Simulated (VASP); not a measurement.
# SrC2 (R-3m) in VASP: further runs

The runs below take SrC2 through single point, with PBEsol.

Everything below comes from runs of VASP 6.6.1. Logs are shortened: lines on timing, memory, paths and dates and some standing lists are left out, and cuts for length are marked.

## Step 1: The cell of the first run

Symmetry: R-3m, No. 166, trigonal system. The conventional cell has a = 4.909 Å, b = 4.909 Å, c = 6.920 Å, α = 90.00°, β = 90.00°, γ = 120.00°. Within 3.7 Å of Sr (site symmetry -3m) lie 14 C at 2.83 to 3.35 Å and 6 Sr at 3.65 Å. Within 1.7 Å of C (site symmetry 3m) lie 1 C at 1.27 Å.

## Step 2: Single point, PBEsol (strain -0.0250 x Voigt [1, 1, 0, 0, 0, 0])

INCAR reads:

```
PREC = Accurate ; ENCUT = 910
EDIFF = 1E-6 ; ISMEAR = 0
SIGMA = 0.05 ; LREAL = F
LASPH = T ; NELM = 120
ALGO = Normal ; ISIF = 2
LWAVE = F ; LCHARG = F
GGA = PS ; NBANDS = 16
GGA_COMPAT = F
```

KPOINTS reads:

```
regular mesh
0
Gamma
  9 9 9
```

POSCAR reads:

```
SrC2
1.0
    2.4543924599      1.4170441475      2.3066623887
   -2.4543924599      1.4170441475      2.3066623887
    0.0000000000     -2.8340882949      2.3066623887
Sr C
1 2
Direct
    0.0000000000      0.0000000000      0.0000000000
    0.5915580000      0.5915580000      0.5915580000
    0.4084420000      0.4084420000      0.4084420000
```

Potentials or basis: VASP PAW PBE potentials, release 64 (Sr_sv, C_h).

Launch:

```sh
$ cat potpaw_PBE.64/Sr_sv/POTCAR potpaw_PBE.64/C_h/POTCAR > POTCAR
$ mpirun -np 1 vasp_std > vasp.out
```

OUTCAR:

```text
PREC = Accurate
   ENCUT = 910
   EDIFF = 1E-6
   ISMEAR = 0
   LREAL = F
   LASPH = T
   NELM = 120
   ISIF = 2
   GGA = PS

 ion  position               nearest neighbor table
   1  0.000  0.000  0.000-   2 2.83   3 2.83   2 2.88   2 2.88   3 2.88   3 2.88   2 2.88   3 2.88

   2  0.592  0.592  0.592-   3 1.27   1 2.83   1 2.88   1 2.88   1 2.88
   3  0.408  0.408  0.408-   2 1.27   1 2.83   1 2.88   1 2.88   1 2.88

  LATTYP: Found a trigonal (rhomboedric) cell.
 ALAT       =     3.6541411903
 COS(alpha) =     0.0977074652

  Lattice vectors:

 A1 = (   2.4543924599,   1.4170441475,   2.3066623887)
 A2 = (  -2.4543924599,   1.4170441475,   2.3066623887)
 A3 = (   0.0000000000,  -2.8340882949,   2.3066623887)

Analysis of symmetry for initial positions (statically):
=====================================================================
 Subroutine PRICEL returns:
 Original cell was already a primitive cell.

 Routine SETGRP: Setting up the symmetry group for a
 trigonal (rhombohedral) supercell.

 Subroutine GETGRP returns: Found 12 space group operations
 (whereof 12 operations were pure point group operations)
 out of a pool of 12 trial point group operations.

The static configuration has the point symmetry D_3d.

Analysis of symmetry for dynamics (positions and initial velocities):
=====================================================================
 Subroutine PRICEL returns:
 Original cell was already a primitive cell.

 Routine SETGRP: Setting up the symmetry group for a
 trigonal (rhombohedral) supercell.

 Subroutine GETGRP returns: Found 12 space group operations
 (whereof 12 operations were pure point group operations)
 out of a pool of 12 trial point group operations.

The dynamic configuration has the point symmetry D_3d.

 Subroutine INISYM returns: Found 12 space group operations
 (whereof 12 operations are pure point group operations),
 and found     1 'primitive' translations

----------------------------------------------------------------------------------------

                                     Primitive cell

  volume of cell :      48.1352

  direct lattice vectors                    reciprocal lattice vectors
     2.454392460  1.417044147  2.306662389     0.203716402  0.117615719  0.144508939
    -2.454392460  1.417044147  2.306662389    -0.203716402  0.117615719  0.144508939
     0.000000000 -2.834088295  2.306662389     0.000000000 -0.235231439  0.144508939

  length of vectors
     3.654141190  3.654141190  3.654141190     0.276073655  0.276073655  0.276073655

  position of ions in fractional coordinates (direct lattice)
     0.000000000  0.000000000  0.000000000
     0.591558000  0.591558000  0.591558000
     0.408442000  0.408442000  0.408442000

  ion indices of the primitive-cell ions
   primitive index   ion index
                 1           1
                 2           2
                 3           3

----------------------------------------------------------------------------------------

 KPOINTS: regular mesh

Automatic generation of k-mesh.
 Grid dimensions read from file:
 generate k-points for:    9    9    9

 Generating k-lattice:

  Cartesian coordinates                     Fractional coordinates (reciprocal lattice)
     0.022635156  0.013068413  0.016056549     0.111111111  0.000000000  0.000000000
    -0.022635156  0.013068413  0.016056549     0.000000000  0.111111111  0.000000000
     0.000000000 -0.026136827  0.016056549     0.000000000  0.000000000  0.111111111

  Length of vectors
     0.030674851  0.030674851  0.030674851

  Shift w.r.t. Gamma in fractional coordinates (k-lattice)
     0.000000000  0.000000000  0.000000000

 Subroutine IBZKPT returns following result:
 ===========================================

 Found     85 irreducible k-points:

 Following reciprocal coordinates:
            Coordinates               Weight
  0.000000  0.000000  0.000000      1.000000
  0.111111  0.000000  0.000000      6.000000
  0.222222  0.000000  0.000000      6.000000
  0.333333  0.000000  0.000000      6.000000
  0.444444  0.000000  0.000000      6.000000
  0.111111  0.111111  0.000000      6.000000
[... 16 lines left out ...]
 -0.333333  0.333333  0.000000      6.000000
  0.444444  0.444444  0.000000      6.000000
 [... further k-points ...]
   k-points           NKPTS =     85   k-points in BZ     NKDIM =     85   number of bands    NBANDS=     16
   number of dos      NEDOS =    301   number of ions     NIONS =      3
   total plane-waves  NPLWV =  46656
   dimension x,y,z NGX =    36 NGY =   36 NGZ =   36
   dimension x,y,z NGXF=    72 NGYF=   72 NGZF=   72
   ions per type =               1   2
   NGX,Y,Z   is equivalent  to a cutoff of  16.38, 16.38, 16.38 a.u.
   NGXF,Y,Z  is equivalent  to a cutoff of  32.76, 32.76, 32.76 a.u.
 SYSTEM =  unknown system
   PREC   = accura    normal or accurate (medium, high low for compatibility)
   ISTART =      0    job   : 0-new  1-cont  2-samecut
   ICHARG =      2    charge: 1-file 2-atom 10-const
   ISPIN  =      1    spin polarized calculation?
   LNONCOLLINEAR =      F non collinear calculations
   LSORBIT =      F    spin-orbit coupling
   LASPH  =      T    aspherical Exc in radial PAW
   ENCUT  =  910.0 eV  66.88 Ry    8.18 a.u.   8.99  8.99  8.99*2*pi/ulx,y,z
   NELM   =    120;   NELMIN=  2; NELMDL= -5     # of ELM steps
   EDIFF  = 0.1E-05   stopping-criterion for ELM
   LREAL  =      F    real-space projection
   EDIFFG = 0.1E-04   stopping-criterion for IOM
   NSW    =      0    number of steps for IOM
   IBRION =     -1    ionic relax: 0-MD 1-quasi-New 2-CG
   NFREE  =      0    steps in history (QN), initial steepest desc. (CG)
   ISIF   =      2    stress and relaxation
   ISYM   =      2    0-nonsym 1-usesym 2-fastsym
   POTIM  = 0.5000    time-step for ionic-motion
   TEBEG  =    0.0;   TEEND  =   0.0 temperature during run
   PSTRESS=    0.0 pullay stress
   NELECT =      18.0000    total number of electrons
   NUPDOWN=      -1.0000    fix difference up-down
   EMIN   =  10.00;   EMAX   =-10.00  energy-range for DOS
   EFERMI =   0.00;   METHOD = LEGACY
   ISMEAR =     0;   SIGMA  =   0.05  broadening in eV -4-tet -1-fermi 0-gaus
   EFERMI_NEDOS =   21; number of points for ismear=-14 and -15
   IALGO  =     38    algorithm
   IMIX   =      4    mixing-type and parameters
     AMIX     =   0.40;   BMIX     =  1.00
     AMIX_MAG =   1.60;   BMIX_MAG =  1.00
  volume/ion in A,a.u.               =      16.05       108.28
  Fermi-wavevector in a.u.,A,eV,Ry     =   1.179446  2.228830 18.926972  1.391093
  Thomas-Fermi vector in A             =   2.315757
   LORBIT       =      0    0 simple, 1 ext, 2 COOP (PROOUT), +10 PAW based schemes
   GGA     = PS    functional components
   LHFCALC =     F    Hartree Fock is set to
   AEXX    =    0.0000 exact exchange contribution
   IVDW    =     0    specifies the selected vdW correction
   LEPSILON=     F    determine dielectric tensor
   LRPA    =     F    only Hartree local field effects (RPA)
 non-spin polarized calculation
 Gauss-broadening in eV      SIGMA  =   0.05
  energy-cutoff  :      910.00
  volume of cell :       48.14
 maximum number of plane-waves:      3023
   NGX = 17   NGY = 17   NGZ = 17

 number of electron      18.0000000 magnetization

 Free energy of the ion-electron system (eV)
  ---------------------------------------------------
  ext. energy  EPLUGINS =         0.00000000
  ---------------------------------------------------
  free energy    TOTEN  =       -20.53803717 eV

  energy without entropy =      -20.53803717  energy(sigma->0) =      -20.53803717

 E-fermi :   2.7441     XC(G=0): -10.0779

 val. band max:        2.4372663674   @ k =  -0.3333   0.4444   0.3333
 cond. band min:       3.9688022934   @ k =   0.0000   0.0000   0.0000
 fundamental gap:      1.5315359259
 Fermi energy:         2.7441493640

 k-point     1 :       0.0000    0.0000    0.0000
  band No.  band energies     occupation
      1     -31.3426      2.00000
      2     -13.2337      2.00000
      3     -13.2337      2.00000
      4     -13.1290      2.00000
      5     -10.4755      2.00000
      6      -0.1269      2.00000
[... 8 lines left out ...]
     15      10.9306      0.00000
     16      12.3694      0.00000

 k-point     2 :       0.1111    0.0000    0.0000
  band No.  band energies     occupation
      1     -31.3380      2.00000
      2     -13.3120      2.00000
      3     -13.2273      2.00000
      4     -13.1403      2.00000
      5     -10.3869      2.00000
      6      -0.5772      2.00000
[... 8 lines left out ...]
     15      10.7803      0.00000
     16      11.9966      0.00000

 k-point     3 :       0.2222    0.0000    0.0000
  band No.  band energies     occupation
      1     -31.3263      2.00000
      2     -13.5252      2.00000
      3     -13.2112      2.00000
      4     -13.1340      2.00000
      5     -10.1763      2.00000
      6      -1.2720      2.00000
[... 8 lines left out ...]
     15      10.6489      0.00000
     16      11.2426      0.00000

 k-point     4 :       0.3333    0.0000    0.0000
  band No.  band energies     occupation
      1     -31.3130      2.00000
      2     -13.7494      2.00000
      3     -13.1926      2.00000
      4     -13.1190      2.00000
      5      -9.9512      2.00000
      6      -1.8961      2.00000
[... 8 lines left out ...]
     15      10.6370      0.00000
     16      11.0887      0.00000
[... 324 lines left out ...]
 k-point    22 :      -0.4444    0.3333   -0.0000
  band No.  band energies     occupation
      1     -31.2766      2.00000
      2     -13.7083      2.00000
      3     -13.5440      2.00000
      4     -13.1066      2.00000
      5      -9.9241      2.00000
      6      -1.5821      2.00000
[... 8 lines left out ...]
     15      11.4459      0.00000
     16      11.8305      0.00000

 k-point    23 :      -0.3333    0.3333    0.0000
  band No.  band energies     occupation
      1     -31.2847      2.00000
      2     -13.6481      2.00000
      3     -13.5549      2.00000
      4     -13.1152      2.00000
      5      -9.8958      2.00000
      6      -1.3467      2.00000
[... 8 lines left out ...]
     15      11.0427      0.00000
     16      11.5636      0.00000

 k-point    24 :       0.4444    0.4444    0.0000
  band No.  band energies     occupation
      1     -31.2687      2.00000
      2     -13.6725      2.00000
      3     -13.6134      2.00000
      4     -13.0982      2.00000
      5      -9.9925      2.00000
      6      -1.6217      2.00000
[... 8 lines left out ...]
     15      11.5710      0.00000
     16      12.4074      0.00000

 [... further k-points ...]
[... 5 lines left out ...]
  --------------------------------------------------------------------------------------
  -------------------------------------------------------------------------------------
  Total       -0.0639173     -0.0639173     -0.3524048      0.0000000     -0.0000000      0.0000000
  in kB       -2.1274825     -2.1274825    -11.7297752      0.0000000     -0.0000000      0.0000000
  external PRESSURE =      -5.3282468 kB  Pullay stress =       0.0000000 kB

 VOLUME and BASIS-vectors are now :
 -----------------------------------------------------------------------------
  energy-cutoff  :      910.00
  volume of cell :       48.14
      direct lattice vectors                 reciprocal lattice vectors
     2.454392460  1.417044147  2.306662389     0.203716402  0.117615719  0.144508939
    -2.454392460  1.417044147  2.306662389    -0.203716402  0.117615719  0.144508939
     0.000000000 -2.834088295  2.306662389     0.000000000 -0.235231439  0.144508939

 POSITION                                       TOTAL-FORCE (eV/Angst)
 -----------------------------------------------------------------------------------
      0.00000      0.00000      0.00000        -0.000000      0.000000     -0.000000
      0.00000      0.00000      4.09357         0.000000     -0.000000     -0.132607
      0.00000      0.00000      2.82641         0.000000      0.000000      0.132607
 -----------------------------------------------------------------------------------
    total drift:                                0.000000     -0.000000      0.000000

  FREE ENERGIE OF THE ION-ELECTRON SYSTEM (eV)
  ---------------------------------------------------
  free  energy   TOTEN  =       -20.5380371666 eV

  energy  without entropy=      -20.5380371666  energy(sigma->0) =      -20.53803717
```

It took 61 s on 1 thread of AMD EPYC 9R45 (Zen 5), shared host; peak memory 0.27 GiB.

Results:

```
Free energy            : -20.5380 eV
Pressure               : -0.5 GPa
Largest force          : 0.133 eV/Å
Band gap on the k mesh : 1.53 eV (least direct gap 2.35 eV)
```

Forces on the atoms (eV/Å):
```
Sr   0.000  0.000  0.000
C    0.000  0.000 -0.133
C    0.000  0.000  0.133
```

Caveat: the cell differs from its parent crystal (strain -0.0250 x Voigt [1, 1, 0, 0, 0, 0]); the cutoff is under 1.25 times the usual one of these potentials, so pressure, stress and relaxed cells hold a basis-set (Pulay) error; the PAW data sets were made with another functional, which shifts forces and pressure a little; an odd mesh through Γ misses points on the zone boundary, where band edges can lie.

## Step 3: Single point, PBEsol (strain -0.0500 x Voigt [1, 1, 0, 0, 0, 0])

INCAR reads:

```
  PREC = Accurate
  ENCUT = 910
  EDIFF = 1E-6
  ISMEAR = 0
  SIGMA = 0.05
  LREAL = False
  LASPH = True
  NELM = 120
  ALGO = Normal
  ISIF = 2
  LWAVE = False
  LCHARG = True
  GGA = PS
  LELF = True
  LVHAR = True
  NBANDS = 16
  GGA_COMPAT = False
```

KPOINTS reads:

```
Automatic mesh
0
Gamma
  9 9 9
```

POSCAR reads:

```
SrC2
1.0
    2.3914593199      1.3807096821      2.3066623887
   -2.3914593199      1.3807096821      2.3066623887
    0.0000000000     -2.7614193642      2.3066623887
Sr C
1 2
Direct
    0.0000000000      0.0000000000      0.0000000000
    0.5915580000      0.5915580000      0.5915580000
    0.4084420000      0.4084420000      0.4084420000
```

Potentials or basis: VASP PAW PBE potentials, release 64 (Sr_sv, C_h).

Launch:

```sh
$ cat potpaw_PBE.64/Sr_sv/POTCAR potpaw_PBE.64/C_h/POTCAR > POTCAR
$ mpirun -np 1 vasp_std > vasp.out
```

Run time: 77 s. Hardware: 1 thread of Intel Xeon Platinum 8259CL at 2.50GHz (Skylake/Cascade Lake), shared host; peak memory 0.3 GiB.

The run converged. Its results:

```
Free energy            : -20.5140 eV
Pressure               : 2.4 GPa
Largest force          : 0.251 eV/Å
Band gap on the k mesh : 1.37 eV (least direct gap 2.20 eV)
```

Forces on the atoms (eV/Å):
```
Sr   0.000  0.000  0.000
C    0.000  0.000 -0.251
C    0.000  0.000  0.251
```

Stress tensor (GPa, compression positive):
```
3.41 0.00 0.00
0.00 3.41 0.00
0.00 0.00 0.39
```

Levels at points of the mesh, in eV from the valence-band top:
| k point | band 7 | band 8 | band 9 | band 10 | band 11 | band 12 |
| --- | --- | --- | --- | --- | --- | --- |
| (0.00, 0.00, 0.00) | -2.34 | -0.83 | -0.83 | 1.37 | 1.37 | 5.92 |

Caveat: the cell differs from its parent crystal (strain -0.0500 x Voigt [1, 1, 0, 0, 0, 0]); the cutoff is under 1.25 times the usual one of these potentials, so pressure, stress and relaxed cells hold a basis-set (Pulay) error; the PAW data sets were made with another functional, which shifts forces and pressure a little; an odd mesh through Γ misses points on the zone boundary, where band edges can lie.

[end of part 1 of 2]
